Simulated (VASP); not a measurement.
# SrAsO3 (Pm-3m) in VASP: notebook

The runs below take SrAsO3 through single point, with PBEsol+D4.

All numbers are computed with VASP 6.6.1; they aren't measurements. Logs are shortened: lines on timing, memory, paths and dates and some standing lists are left out, and cuts for length are marked.

## 1. The cell of the first run

The structure is cubic, space group Pm-3m (No. 221). Conventional cell: a = 3.975 Å, b = 3.975 Å, c = 3.975 Å, α = 90.00°, β = 90.00°, γ = 90.00°. Sr (site symmetry m-3m) has 12 O at 2.81 Å and 8 As at 3.44 Å within 3.7 Å. Within 2.6 Å of As (site symmetry m-3m) lie 6 O at 1.99 Å. Within 2.6 Å of O (site symmetry 4/mmm) lie 2 As at 1.99 Å.

## 2. Single point, PBEsol+D4

INCAR reads:

```
SYSTEM = SrAsO3
ALGO = Normal ; EDIFF = 1E-6
ENCUT = 520 ; GGA = PS
ISIF = 2 ; ISMEAR = -1
IVDW = 13 ; LASPH = .True.
LCHARG = .True. ; LELF = .True.
LREAL = .False. ; LVHAR = .True.
LWAVE = .False. ; NBANDS = 24
NELM = 60 ; PREC = Accurate
SIGMA = 0.1
```

KPOINTS reads:

```
k-points
0
Gamma
  5 5 5
  0 0 0
```

POSCAR reads:

```
SrAsO3
1.0
    3.9748790000      0.0000000000      0.0000000000
    0.0000000000      3.9748790000      0.0000000000
    0.0000000000      0.0000000000      3.9748790000
Sr As O
1 1 3
Direct
    0.0000000000      0.0000000000      0.0000000000
    0.5000000000      0.5000000000      0.5000000000
    0.5000000000      0.5000000000      0.0000000000
    0.5000000000      0.0000000000      0.5000000000
    0.0000000000      0.5000000000      0.5000000000
```

Potentials or basis: VASP PAW PBE potentials, release 64 (Sr_sv, As, O).

Run with:

```sh
$ cat potpaw_PBE.64/Sr_sv/POTCAR potpaw_PBE.64/As/POTCAR potpaw_PBE.64/O/POTCAR > POTCAR
$ mpirun -np 1 vasp_std > vasp.out
```

OUTCAR:

```text
SYSTEM = SrAsO3
   EDIFF = 1E-6
   ENCUT = 520
   GGA = PS
   ISIF = 2
   ISMEAR = -1
   IVDW = 13
   LASPH = .True.
   LREAL = .False.
   NELM = 60
   PREC = Accurate

 ion  position               nearest neighbor table
   1  0.000  0.000  0.000-   3 2.81   4 2.81   5 2.81   4 2.81   5 2.81   3 2.81   5 2.81   5 2.81
                             3 2.81   4 2.81   4 2.81   3 2.81   2 3.44   2 3.44   2 3.44   2 3.44
   2  0.500  0.500  0.500-   3 1.99   4 1.99   5 1.99   3 1.99   4 1.99   5 1.99   1 3.44   1 3.44
                             1 3.44   1 3.44   1 3.44   1 3.44   1 3.44   1 3.44
   3  0.500  0.500  0.000-   2 1.99   2 1.99   1 2.81   1 2.81   1 2.81   1 2.81
   4  0.500  0.000  0.500-   2 1.99   2 1.99   1 2.81   1 2.81   1 2.81   1 2.81
   5  0.000  0.500  0.500-   2 1.99   2 1.99   1 2.81   1 2.81   1 2.81   1 2.81

  LATTYP: Found a simple cubic cell.
 ALAT       =     3.9748790000

  Lattice vectors:

 A1 = (   3.9748790000,   0.0000000000,   0.0000000000)
 A2 = (   0.0000000000,   3.9748790000,   0.0000000000)
 A3 = (   0.0000000000,   0.0000000000,   3.9748790000)

Analysis of symmetry for initial positions (statically):
=====================================================================
 Subroutine PRICEL returns:
 Original cell was already a primitive cell.

 Routine SETGRP: Setting up the symmetry group for a
 simple cubic supercell.

 Subroutine GETGRP returns: Found 48 space group operations
 (whereof 48 operations were pure point group operations)
 out of a pool of 48 trial point group operations.

The static configuration has the point symmetry O_h .

Analysis of symmetry for dynamics (positions and initial velocities):
=====================================================================
 Subroutine PRICEL returns:
 Original cell was already a primitive cell.

 Routine SETGRP: Setting up the symmetry group for a
 simple cubic supercell.

 Subroutine GETGRP returns: Found 48 space group operations
 (whereof 48 operations were pure point group operations)
 out of a pool of 48 trial point group operations.

The dynamic configuration has the point symmetry O_h .

 Subroutine INISYM returns: Found 48 space group operations
 (whereof 48 operations are pure point group operations),
 and found     1 'primitive' translations

----------------------------------------------------------------------------------------

                                     Primitive cell

  volume of cell :      62.8017

  direct lattice vectors                    reciprocal lattice vectors
     3.974879000  0.000000000  0.000000000     0.251579985  0.000000000  0.000000000
     0.000000000  3.974879000  0.000000000     0.000000000  0.251579985  0.000000000
     0.000000000  0.000000000  3.974879000     0.000000000  0.000000000  0.251579985

  length of vectors
     3.974879000  3.974879000  3.974879000     0.251579985  0.251579985  0.251579985

  position of ions in fractional coordinates (direct lattice)
     0.000000000  0.000000000  0.000000000
     0.500000000  0.500000000  0.500000000
     0.500000000  0.500000000  0.000000000
     0.500000000  0.000000000  0.500000000
     0.000000000  0.500000000  0.500000000

  ion indices of the primitive-cell ions
   primitive index   ion index
                 1           1
                 2           2
                 3           3
                 4           4
                 5           5

----------------------------------------------------------------------------------------

 KPOINTS: k-points

Automatic generation of k-mesh.
 Grid dimensions read from file:
 generate k-points for:    5    5    5

 Generating k-lattice:

  Cartesian coordinates                     Fractional coordinates (reciprocal lattice)
     0.050315997  0.000000000  0.000000000     0.200000000  0.000000000  0.000000000
     0.000000000  0.050315997  0.000000000     0.000000000  0.200000000  0.000000000
     0.000000000  0.000000000  0.050315997     0.000000000  0.000000000  0.200000000

  Length of vectors
     0.050315997  0.050315997  0.050315997

  Shift w.r.t. Gamma in fractional coordinates (k-lattice)
     0.000000000  0.000000000  0.000000000

 Subroutine IBZKPT returns following result:
 ===========================================

 Found     10 irreducible k-points:

 Following reciprocal coordinates:
            Coordinates               Weight
  0.000000  0.000000  0.000000      1.000000
  0.200000  0.000000  0.000000      6.000000
  0.400000  0.000000  0.000000      6.000000
  0.200000  0.200000  0.000000     12.000000
  0.400000  0.200000  0.000000     24.000000
  0.400000  0.400000  0.000000     12.000000
  0.200000  0.200000  0.200000      8.000000
  0.400000  0.200000  0.200000     24.000000
  0.400000  0.400000  0.200000     24.000000
  0.400000  0.400000  0.400000      8.000000
   k-points           NKPTS =     10   k-points in BZ     NKDIM =     10   number of bands    NBANDS=     24
   number of dos      NEDOS =    301   number of ions     NIONS =      5
   total plane-waves  NPLWV =  27000
   dimension x,y,z NGX =    30 NGY =   30 NGZ =   30
   dimension x,y,z NGXF=    60 NGYF=   60 NGZF=   60
   ions per type =               1   1   3
   NGX,Y,Z   is equivalent  to a cutoff of  12.55, 12.55, 12.55 a.u.
   NGXF,Y,Z  is equivalent  to a cutoff of  25.09, 25.09, 25.09 a.u.
 SYSTEM =  SrAsO3
   PREC   = accura    normal or accurate (medium, high low for compatibility)
   ISTART =      0    job   : 0-new  1-cont  2-samecut
   ICHARG =      2    charge: 1-file 2-atom 10-const
   ISPIN  =      1    spin polarized calculation?
   LNONCOLLINEAR =      F non collinear calculations
   LSORBIT =      F    spin-orbit coupling
   LASPH  =      T    aspherical Exc in radial PAW
   ENCUT  =  520.0 eV  38.22 Ry    6.18 a.u.   7.39  7.39  7.39*2*pi/ulx,y,z
   NELM   =     60;   NELMIN=  2; NELMDL= -5     # of ELM steps
   EDIFF  = 0.1E-05   stopping-criterion for ELM
   LREAL  =      F    real-space projection
   EDIFFG = 0.1E-04   stopping-criterion for IOM
   NSW    =      0    number of steps for IOM
   IBRION =     -1    ionic relax: 0-MD 1-quasi-New 2-CG
   NFREE  =      0    steps in history (QN), initial steepest desc. (CG)
   ISIF   =      2    stress and relaxation
   ISYM   =      2    0-nonsym 1-usesym 2-fastsym
   POTIM  = 0.5000    time-step for ionic-motion
   TEBEG  =    0.0;   TEEND  =   0.0 temperature during run
   PSTRESS=    0.0 pullay stress
   NELECT =      33.0000    total number of electrons
   NUPDOWN=      -1.0000    fix difference up-down
   EMIN   =  10.00;   EMAX   =-10.00  energy-range for DOS
   EFERMI =   0.00;   METHOD = LEGACY
   ISMEAR =    -1;   SIGMA  =   0.10  broadening in eV -4-tet -1-fermi 0-gaus
   EFERMI_NEDOS =   21; number of points for ismear=-14 and -15
   IALGO  =     38    algorithm
   IMIX   =      4    mixing-type and parameters
     AMIX     =   0.40;   BMIX     =  1.00
     AMIX_MAG =   1.60;   BMIX_MAG =  1.00
  volume/ion in A,a.u.               =      12.56        84.76
  Fermi-wavevector in a.u.,A,eV,Ry     =   1.321059  2.496440 23.744847  1.745197
  Thomas-Fermi vector in A             =   2.450840
   LORBIT       =      0    0 simple, 1 ext, 2 COOP (PROOUT), +10 PAW based schemes
   GGA     = PS    functional components
   LHFCALC =     F    Hartree Fock is set to
   AEXX    =    0.0000 exact exchange contribution
   IVDW    =    13    specifies the selected vdW correction
   LEPSILON=     F    determine dielectric tensor
   LRPA    =     F    only Hartree local field effects (RPA)
 non-spin polarized calculation
  energy-cutoff  :      520.00
  volume of cell :       62.80
 maximum number of plane-waves:      1743
 NGX is ok and might be reduce to    30
   NGX = 15   NGY = 15   NGZ = 15

 number of electron      32.9999985 magnetization

 Free energy of the ion-electron system (eV)
  ---------------------------------------------------
  ext. energy  EPLUGINS =         0.00000000
  ---------------------------------------------------
  free energy    TOTEN  =       -32.30944434 eV

  energy without entropy =      -32.26489456  energy(sigma->0) =      -32.28716945

 E-fermi :   4.9101     XC(G=0): -11.1559

 val. band max:        4.7590929369   @ k =   0.4000   0.2000   0.0000
 cond. band min:       4.9457438794   @ k =   0.4000   0.2000   0.2000
 fundamental gap:      0.1866509425
 Fermi energy:         4.9100523255

 k-point     1 :       0.0000    0.0000    0.0000
  band No.  band energies     occupation
      1     -29.3207      2.00000
      2     -15.6174      2.00000
      3     -12.7064      2.00000
      4     -12.7064      2.00000
      5     -11.3383      2.00000
      6     -11.3383      2.00000
[... 16 lines left out ...]
     23      10.5387      0.00000
     24      14.4027      0.00000

 k-point     2 :       0.2000    0.0000    0.0000
  band No.  band energies     occupation
      1     -29.3141      2.00000
      2     -15.5102      2.00000
      3     -13.0690      2.00000
      4     -12.6937      2.00000
      5     -11.3174      2.00000
      6     -11.3174      2.00000
[... 16 lines left out ...]
     23      11.1298      0.00000
     24      13.0867      0.00000

 k-point     3 :       0.4000    0.0000    0.0000
  band No.  band energies     occupation
      1     -29.3033      2.00000
      2     -15.2941      2.00000
      3     -13.5683      2.00000
      4     -12.6736      2.00000
      5     -11.2830      2.00000
      6     -11.2830      2.00000
[... 16 lines left out ...]
     23      12.1067      0.00000
     24      12.3897      0.00000
[... 136 lines left out ...]
 k-point     9 :       0.4000    0.4000    0.2000
  band No.  band energies     occupation
      1     -29.2829      2.00000
      2     -14.4174      2.00000
      3     -13.7276      2.00000
      4     -13.4374      2.00000
      5     -11.3716      2.00000
      6     -11.2376      2.00000
[... 16 lines left out ...]
     23      12.0907      0.00000
     24      12.5989      0.00000

 k-point    10 :       0.4000    0.4000    0.4000
  band No.  band energies     occupation
      1     -29.2745      2.00000
      2     -14.0027      2.00000
      3     -13.5619      2.00000
      4     -13.5619      2.00000
      5     -11.4708      2.00000
      6     -11.4708      2.00000
[... 16 lines left out ...]
     23      11.8843      0.00000
     24      12.6339      0.00000

------------------------ aborting loop because EDIFF is reached ----------------------------------------

  DFT-D4 for vdW energy calculation

  Edisp (eV):   -0.64786

  FORCE on cell =-STRESS in cart. coord.  units (eV):
  Direction    XX          YY          ZZ          XY          YZ          ZX
  --------------------------------------------------------------------------------------
  -------------------------------------------------------------------------------------
  Total      -2.64663    -2.64663    -2.64663     0.00000     0.00000    -0.00000
  in kB     -67.51992   -67.51992   -67.51992     0.00000     0.00000    -0.00000
  external pressure =      -67.52 kB  Pullay stress =        0.00 kB

 VOLUME and BASIS-vectors are now :
 -----------------------------------------------------------------------------
  energy-cutoff  :      520.00
  volume of cell :       62.80
      direct lattice vectors                 reciprocal lattice vectors
     3.974879000  0.000000000  0.000000000     0.251579985  0.000000000  0.000000000
     0.000000000  3.974879000  0.000000000     0.000000000  0.251579985  0.000000000
     0.000000000  0.000000000  3.974879000     0.000000000  0.000000000  0.251579985

 POSITION                                       TOTAL-FORCE (eV/Angst)
 -----------------------------------------------------------------------------------
      0.00000      0.00000      0.00000         0.000000      0.000000      0.000000
      1.98744      1.98744      1.98744         0.000000      0.000000      0.000000
      1.98744      1.98744      0.00000         0.000000      0.000000      0.000000
      1.98744      0.00000      1.98744         0.000000      0.000000      0.000000
      0.00000      1.98744      1.98744         0.000000      0.000000      0.000000
 -----------------------------------------------------------------------------------
    total drift:                                0.000000      0.000000     -0.000000

  FREE ENERGIE OF THE ION-ELECTRON SYSTEM (eV)
  ---------------------------------------------------
  free  energy   TOTEN  =       -32.9573048395 eV

  energy  without entropy=      -32.9127550586  energy(sigma->0) =      -32.93502995
```

Wall time 16 s (1 thread of Intel Xeon 6975P-C, shared host); peak memory 0.18 GiB.

What came out:

| Property | Result |
| --- | --- |
| Free energy | -32.9573 eV |
| Pressure | -6.8 GPa |
| Dispersion energy per atom | -0.130 eV |

Caveat: the PAW data sets were made with another functional, which shifts forces and pressure a little; an odd number of electrons without spin polarisation forces a metal; a magnetic or distorted state may lie lower; pairwise dispersion overbinds metals, which lowers pressure and volume.

## 3. Single point, PBEsol+D4

INCAR reads:

```
ALGO = Normal ; EDIFF = 1E-6
ENCUT = 520 ; GGA = PS
ISIF = 2 ; ISMEAR = -1
IVDW = 13 ; LASPH = T
LCHARG = F ; LREAL = F
LWAVE = F ; NBANDS = 24
NELM = 60 ; PREC = Accurate
SIGMA = 0.1
```

KPOINTS reads:

```
k-points
0
Gamma
  5 5 5
```

POSCAR is that of step 2.

Potentials or basis: VASP PAW PBE potentials, release 64 (Sr_sv, As, O).

Run with:

```sh
$ cat potpaw_PBE.64/Sr_sv/POTCAR potpaw_PBE.64/As/POTCAR potpaw_PBE.64/O/POTCAR > POTCAR
$ mpirun -np 1 vasp_std > vasp.out
```

It took 16 s on 1 thread of Intel Xeon 6975P-C, shared host; peak memory 0.17 GiB.

The run converged. Its results:

```
Free energy                : -32.9573 eV
Pressure                   : -6.8 GPa
Dispersion energy per atom : -0.130 eV
```

Levels at points of the mesh, in eV from the Fermi level:
| k point | band 14 | band 15 | band 16 | band 17 | band 18 | band 19 | band 20 | band 21 |
| --- | --- | --- | --- | --- | --- | --- | --- | --- |
| (0.00, 0.00, 0.00) | -2.66 | -2.36 | -2.36 | -2.36 | 3.80 | 3.80 | 4.44 | 5.63 |

Caveat: the PAW data sets were made with another functional, which shifts forces and pressure a little; an odd number of electrons without spin polarisation forces a metal; a magnetic or distorted state may lie lower; pairwise dispersion overbinds metals, which lowers pressure and volume.
